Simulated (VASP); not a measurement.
# ZrGe2S in VASP: a series of runs

Runs on ZrGe2S. Level: PBE. Tasks: single point.

All numbers are computed with VASP 6.6.1; they aren't measurements. Logs are shortened: lines on timing, memory, paths and dates and some standing lists are left out, and cuts for length are marked.

## Step 1: The slab as given

The cell holds a slab with vacuum, 8 atoms: a = 3.626 Å, b = 3.626 Å, c = 23.019 Å, α = 90.00°, β = 90.00°, γ = 90.00°.

## Step 2: Single point, PBE

Input file INCAR:

```
PREC = Accurate ; ENCUT = 900
EDIFF = 1E-7 ; ISMEAR = -1
SIGMA = 0.05 ; LREAL = False
LASPH = True ; NELM = 80
ALGO = Normal ; ISIF = 2
LWAVE = False ; LCHARG = False
LDIPOL = True ; IDIPOL = 3
DIPOL = 0.5 0.5 0.500 ; GGA = PE
```

Input file KPOINTS:

```
regular mesh
0
Gamma
  5 5 1
```

Input file POSCAR:

```
ZrGe2S
1.0
    3.6260000000      0.0000000000      0.0000000000
    0.0000000000      3.6260000000      0.0000000000
    0.0000000000      0.0000000000     23.0190000000
Ge Zr S
4 2 2
Direct
    0.0000000000      0.0000000000      0.3258178027
    0.5000000000      0.5000000000      0.3258178027
    0.0000000000      0.0000000000      0.6741821973
    0.5000000000      0.5000000000      0.6741821973
    0.0000000000      0.5000000000      0.4219663756
    0.5000000000      0.0000000000      0.5780336244
    0.5000000000      0.0000000000      0.4574995439
    0.0000000000      0.5000000000      0.5425004561
```

Potentials or basis: VASP PAW PBE potentials, release 54 (Ge_d, Zr_sv, S).

Command:

```sh
$ cat potpaw_PBE.54/Ge_d/POTCAR potpaw_PBE.54/Zr_sv/POTCAR potpaw_PBE.54/S/POTCAR > POTCAR
$ mpirun -np 1 vasp_std > vasp.out
```

OUTCAR:

```text
PREC = Accurate
   ENCUT = 900
   EDIFF = 1E-7
   ISMEAR = -1
   LREAL = False
   LASPH = True
   NELM = 80
   ISIF = 2
   GGA = PE

 ion  position               nearest neighbor table
   1  0.000  0.000  0.326-   2 2.56   2 2.56   2 2.56   2 2.56   5 2.86   5 2.86
   2  0.500  0.500  0.326-   1 2.56   1 2.56   1 2.56   1 2.56   5 2.86   5 2.86
   3  0.000  0.000  0.674-   4 2.56   4 2.56   4 2.56   4 2.56   6 2.86   6 2.86
   4  0.500  0.500  0.674-   3 2.56   3 2.56   3 2.56   3 2.56   6 2.86   6 2.86
   5  0.000  0.500  0.422-   7 2.69   7 2.69   7 2.69   7 2.69   8 2.77   1 2.86   2 2.86   2 2.86
                             1 2.86
   6  0.500  0.000  0.578-   8 2.69   8 2.69   8 2.69   8 2.69   7 2.77   3 2.86   3 2.86   4 2.86
                             4 2.86
   7  0.500  0.000  0.457-   5 2.69   5 2.69   5 2.69   5 2.69   6 2.77
   8  0.000  0.500  0.543-   6 2.69   6 2.69   6 2.69   6 2.69   5 2.77

  LATTYP: Found a simple tetragonal cell.
 ALAT       =     3.6260000000
 C/A-ratio  =     6.3483177055

  Lattice vectors:

 A1 = (   3.6260000000,   0.0000000000,   0.0000000000)
 A2 = (   0.0000000000,   3.6260000000,   0.0000000000)
 A3 = (   0.0000000000,   0.0000000000,  23.0190000000)

Analysis of symmetry for initial positions (statically):
=====================================================================
 Subroutine PRICEL returns:
 Original cell was already a primitive cell.

 Routine SETGRP: Setting up the symmetry group for a
 simple tetragonal supercell.

 Subroutine GETGRP returns: Found 16 space group operations
 (whereof  8 operations were pure point group operations)
 out of a pool of 16 trial point group operations.

The static configuration has the point symmetry D_2d.
 The point group associated with its full space group is D_4h.

Analysis of symmetry for dynamics (positions and initial velocities):
=====================================================================
 Subroutine PRICEL returns:
 Original cell was already a primitive cell.

 Routine SETGRP: Setting up the symmetry group for a
 simple tetragonal supercell.

 Subroutine GETGRP returns: Found 16 space group operations
 (whereof  8 operations were pure point group operations)
 out of a pool of 16 trial point group operations.

The dynamic configuration has the point symmetry D_2d.
 The point group associated with its full space group is D_4h.

 Subroutine INISYM returns: Found 16 space group operations
 (whereof  8 operations are pure point group operations),
 and found     1 'primitive' translations

----------------------------------------------------------------------------------------

                                     Primitive cell

  volume of cell :     302.6510

  direct lattice vectors                    reciprocal lattice vectors
     3.626000000  0.000000000  0.000000000     0.275785990  0.000000000  0.000000000
     0.000000000  3.626000000  0.000000000     0.000000000  0.275785990  0.000000000
     0.000000000  0.000000000 23.019000000     0.000000000  0.000000000  0.043442374

  length of vectors
     3.626000000  3.626000000 23.019000000     0.275785990  0.275785990  0.043442374

  position of ions in fractional coordinates (direct lattice)
     0.000000000  0.000000000  0.325817803
     0.500000000  0.500000000  0.325817803
     0.000000000  0.000000000  0.674182197
     0.500000000  0.500000000  0.674182197
     0.000000000  0.500000000  0.421966376
     0.500000000  0.000000000  0.578033624
     0.500000000  0.000000000  0.457499544
     0.000000000  0.500000000  0.542500456

  ion indices of the primitive-cell ions
   primitive index   ion index
                 1           1
                 2           2
                 3           3
                 4           4
                 5           5
                 6           6
                 7           7
                 8           8

----------------------------------------------------------------------------------------

 KPOINTS: regular mesh

Automatic generation of k-mesh.
 Grid dimensions read from file:
 generate k-points for:    5    5    1

 Generating k-lattice:

  Cartesian coordinates                     Fractional coordinates (reciprocal lattice)
     0.055157198  0.000000000  0.000000000     0.200000000  0.000000000  0.000000000
     0.000000000  0.055157198  0.000000000     0.000000000  0.200000000  0.000000000
     0.000000000  0.000000000  0.043442374     0.000000000  0.000000000  1.000000000

  Length of vectors
     0.055157198  0.055157198  0.043442374

  Shift w.r.t. Gamma in fractional coordinates (k-lattice)
     0.000000000  0.000000000  0.000000000

 Subroutine IBZKPT returns following result:
 ===========================================

 Found      6 irreducible k-points:

 Following reciprocal coordinates:
            Coordinates               Weight
  0.000000  0.000000  0.000000      1.000000
  0.200000  0.000000  0.000000      4.000000
  0.400000  0.000000  0.000000      4.000000
  0.200000  0.200000  0.000000      4.000000
  0.400000  0.200000  0.000000      8.000000
  0.400000  0.400000  0.000000      4.000000
   k-points           NKPTS =      6   k-points in BZ     NKDIM =      6   number of bands    NBANDS=     55
   number of dos      NEDOS =    301   number of ions     NIONS =      8
   total plane-waves  NPLWV = 311040
   dimension x,y,z NGX =    36 NGY =   36 NGZ =  240
   dimension x,y,z NGXF=    72 NGYF=   72 NGZF=  480
   ions per type =               4   2   2
   NGX,Y,Z   is equivalent  to a cutoff of  16.51, 16.51, 17.33 a.u.
   NGXF,Y,Z  is equivalent  to a cutoff of  33.01, 33.01, 34.67 a.u.
 SYSTEM =  unknown system
   PREC   = accura    normal or accurate (medium, high low for compatibility)
   ISTART =      0    job   : 0-new  1-cont  2-samecut
   ICHARG =      2    charge: 1-file 2-atom 10-const
   ISPIN  =      1    spin polarized calculation?
   LNONCOLLINEAR =      F non collinear calculations
   LSORBIT =      F    spin-orbit coupling
   LASPH  =      T    aspherical Exc in radial PAW
   ENCUT  =  900.0 eV  66.15 Ry    8.13 a.u.   8.87  8.87 56.31*2*pi/ulx,y,z
   NELM   =     80;   NELMIN=  2; NELMDL= -5     # of ELM steps
   EDIFF  = 0.1E-06   stopping-criterion for ELM
   LREAL  =      F    real-space projection
   EDIFFG = 0.1E-05   stopping-criterion for IOM
   NSW    =      0    number of steps for IOM
   IBRION =     -1    ionic relax: 0-MD 1-quasi-New 2-CG
   NFREE  =      0    steps in history (QN), initial steepest desc. (CG)
   ISIF   =      2    stress and relaxation
   ISYM   =      2    0-nonsym 1-usesym 2-fastsym
   POTIM  = 0.5000    time-step for ionic-motion
   TEBEG  =    0.0;   TEEND  =   0.0 temperature during run
   PSTRESS=    0.0 pullay stress
   NELECT =      92.0000    total number of electrons
   NUPDOWN=      -1.0000    fix difference up-down
   EMIN   =  10.00;   EMAX   =-10.00  energy-range for DOS
   EFERMI =   0.00;   METHOD = LEGACY
   ISMEAR =    -1;   SIGMA  =   0.05  broadening in eV -4-tet -1-fermi 0-gaus
   EFERMI_NEDOS =   21; number of points for ismear=-14 and -15
   IALGO  =     38    algorithm
   IMIX   =      4    mixing-type and parameters
     AMIX     =   0.40;   BMIX     =  1.00
     AMIX_MAG =   1.60;   BMIX_MAG =  1.00
  volume/ion in A,a.u.               =      37.83       255.30
  Fermi-wavevector in a.u.,A,eV,Ry     =   1.100754  2.080123 16.485613  1.211658
  Thomas-Fermi vector in A             =   2.237170
   LORBIT       =      0    0 simple, 1 ext, 2 COOP (PROOUT), +10 PAW based schemes
   GGA     = PE    functional components
   LHFCALC =     F    Hartree Fock is set to
   AEXX    =    0.0000 exact exchange contribution
   IVDW    =     0    specifies the selected vdW correction
   LEPSILON=     F    determine dielectric tensor
   LRPA    =     F    only Hartree local field effects (RPA)
 non-spin polarized calculation
  energy-cutoff  :      900.00
  volume of cell :      302.65
 maximum number of plane-waves:     18612
 NGX is ok and might be reduce to    36
   NGX = 17   NGY = 17   NGZ =113

 dipolmoment           0.000000      0.000000     -0.000000 electrons x Angstroem

 number of electron      91.9999990 magnetization

 dipolmoment           0.000000      0.000000      0.000000 electrons x Angstroem

 Free energy of the ion-electron system (eV)
  ---------------------------------------------------
  ext. energy  EPLUGINS =         0.00000000
  ---------------------------------------------------
  free energy    TOTEN  =       -47.72032510 eV

  energy without entropy =      -47.66839311  energy(sigma->0) =      -47.69435911

 E-fermi :   1.1031     XC(G=0):  -6.0246

 val. band max:        1.1011373479   @ k =   0.4000   0.0000   0.0000
 cond. band min:       1.1834458485   @ k =   0.4000   0.2000   0.0000
 fundamental gap:      0.0823085006
 Fermi energy:         1.1031335597

 k-point     1 :       0.0000    0.0000    0.0000
  band No.  band energies     occupation
      1     -47.9891      2.00000
      2     -47.9875      2.00000
      3     -26.1067      2.00000
      4     -26.0618      2.00000
      5     -25.9752      2.00000
      6     -25.9752      2.00000
[... 47 lines left out ...]
     54       4.3206      0.00000
     55       4.3355      0.00000

 k-point     2 :       0.2000    0.0000    0.0000
  band No.  band energies     occupation
      1     -47.9852      2.00000
      2     -47.9839      2.00000
      3     -26.0979      2.00000
      4     -26.0593      2.00000
      5     -26.0443      2.00000
      6     -26.0373      2.00000
[... 47 lines left out ...]
     54       4.4092      0.00000
     55       4.7387      0.00000
[... 172 lines left out ...]
     54       4.6950      0.00000
     55       4.9536      0.00000

 k-point     6 :       0.4000    0.4000    0.0000
  band No.  band energies     occupation
      1     -47.9689      2.00000
      2     -47.9687      2.00000
      3     -26.1248      2.00000
      4     -26.1201      2.00000
      5     -26.1154      2.00000
      6     -26.1104      2.00000
[... 47 lines left out ...]
     54       4.9043      0.00000
     55       5.8945      0.00000

------------------------ aborting loop because EDIFF is reached ----------------------------------------

 vacuum level on the upper side and lower side of the slab       (xc-potential included)        -0.113        -0.113

  FORCE on cell =-STRESS in cart. coord.  units (eV):
  Direction    XX          YY          ZZ          XY          YZ          ZX
  --------------------------------------------------------------------------------------
  -------------------------------------------------------------------------------------
  Total        2.1769941      2.1769941      3.4852415      0.0000000      0.0000000      0.0000000
  in kB       11.5245978     11.5245978     18.4502140      0.0000000      0.0000000      0.0000000
  external PRESSURE =      13.8331365 kB  Pullay stress =       0.0000000 kB

 VOLUME and BASIS-vectors are now :
 -----------------------------------------------------------------------------
  energy-cutoff  :      900.00
  volume of cell :      302.65
      direct lattice vectors                 reciprocal lattice vectors
     3.626000000  0.000000000  0.000000000     0.275785990  0.000000000  0.000000000
     0.000000000  3.626000000  0.000000000     0.000000000  0.275785990  0.000000000
     0.000000000  0.000000000 23.019000000     0.000000000  0.000000000  0.043442374

 POSITION                                       TOTAL-FORCE (eV/Angst)
 -----------------------------------------------------------------------------------
      0.00000      0.00000      7.50000        -0.000000     -0.000000     -0.522406
      1.81300      1.81300      7.50000        -0.000000     -0.000000     -0.522406
      0.00000      0.00000     15.51900         0.000000     -0.000000      0.522406
      1.81300      1.81300     15.51900         0.000000      0.000000      0.522406
      0.00000      1.81300      9.71324         0.000000     -0.000000      1.365106
      1.81300      0.00000     13.30576        -0.000000     -0.000000     -1.365106
      1.81300      0.00000     10.53118        -0.000000     -0.000000     -0.010226
      0.00000      1.81300     12.48782         0.000000      0.000000      0.010226
 -----------------------------------------------------------------------------------
    total drift:                                0.000000     -0.000000      0.000000

  FREE ENERGIE OF THE ION-ELECTRON SYSTEM (eV)
  ---------------------------------------------------
  free  energy   TOTEN  =       -47.7203250972 eV

  energy  without entropy=      -47.6683931140  energy(sigma->0) =      -47.69435911

 vacuum level on the upper side and lower side of the slab         6.232         6.232
```

Wall time 5 min (1 thread of Intel Xeon 6975P-C (Granite Rapids), shared host); peak memory 0.74 GiB.

What came out:

```yaml
Free_energy: -47.7203 eV
Largest_force: 1.365 eV/Å
Band_gap_on_the_k_mesh: none (metal or under the smearing width)
```

Forces in eV/Å, atoms in the order of the input:
```
Ge   0.000  0.000 -0.522
Ge   0.000  0.000 -0.522
Ge   0.000  0.000  0.522
Ge   0.000  0.000  0.522
Zr   0.000  0.000  1.365
Zr   0.000  0.000 -1.365
S    0.000  0.000 -0.010
S    0.000  0.000  0.010
```

## Step 3: Single point, PBE

INCAR is that of step 2.

KPOINTS is that of step 2.

POSCAR is that of step 2.

Potentials or basis: VASP PAW PBE potentials, release 54 (Ge, Zr_sv, S).

Command:

```sh
$ cat potpaw_PBE.54/Ge/POTCAR potpaw_PBE.54/Zr_sv/POTCAR potpaw_PBE.54/S/POTCAR > POTCAR
$ mpirun -np 1 vasp_std > vasp.out
```

Wall time 3.1 min (1 thread of Intel Xeon 6975P-C (Granite Rapids), shared host); peak memory 0.7 GiB.

The run converged. Its results:

- Free energy: -47.6320 eV
- Largest force: 1.388 eV/Å
- Band gap on the k mesh: none (metal or under the smearing width)

Forces on the atoms (eV/Å):
```
Ge   0.000  0.000 -0.534
Ge   0.000  0.000 -0.534
Ge   0.000  0.000  0.534
Ge   0.000  0.000  0.534
Zr   0.000  0.000  1.388
Zr   0.000  0.000 -1.388
S    0.000  0.000 -0.012
S    0.000  0.000  0.012
```

Levels at points of the mesh, in eV from the Fermi level:
| k point | band 22 | band 23 | band 24 | band 25 | band 26 | band 27 | band 28 | band 29 | band 30 | band 31 |
| --- | --- | --- | --- | --- | --- | --- | --- | --- | --- | --- |
| (0.00, 0.00, 0.00) | -1.60 | -1.60 | -1.59 | -1.59 | -1.05 | -0.20 | 0.11 | 1.49 | 1.60 | 1.80 |
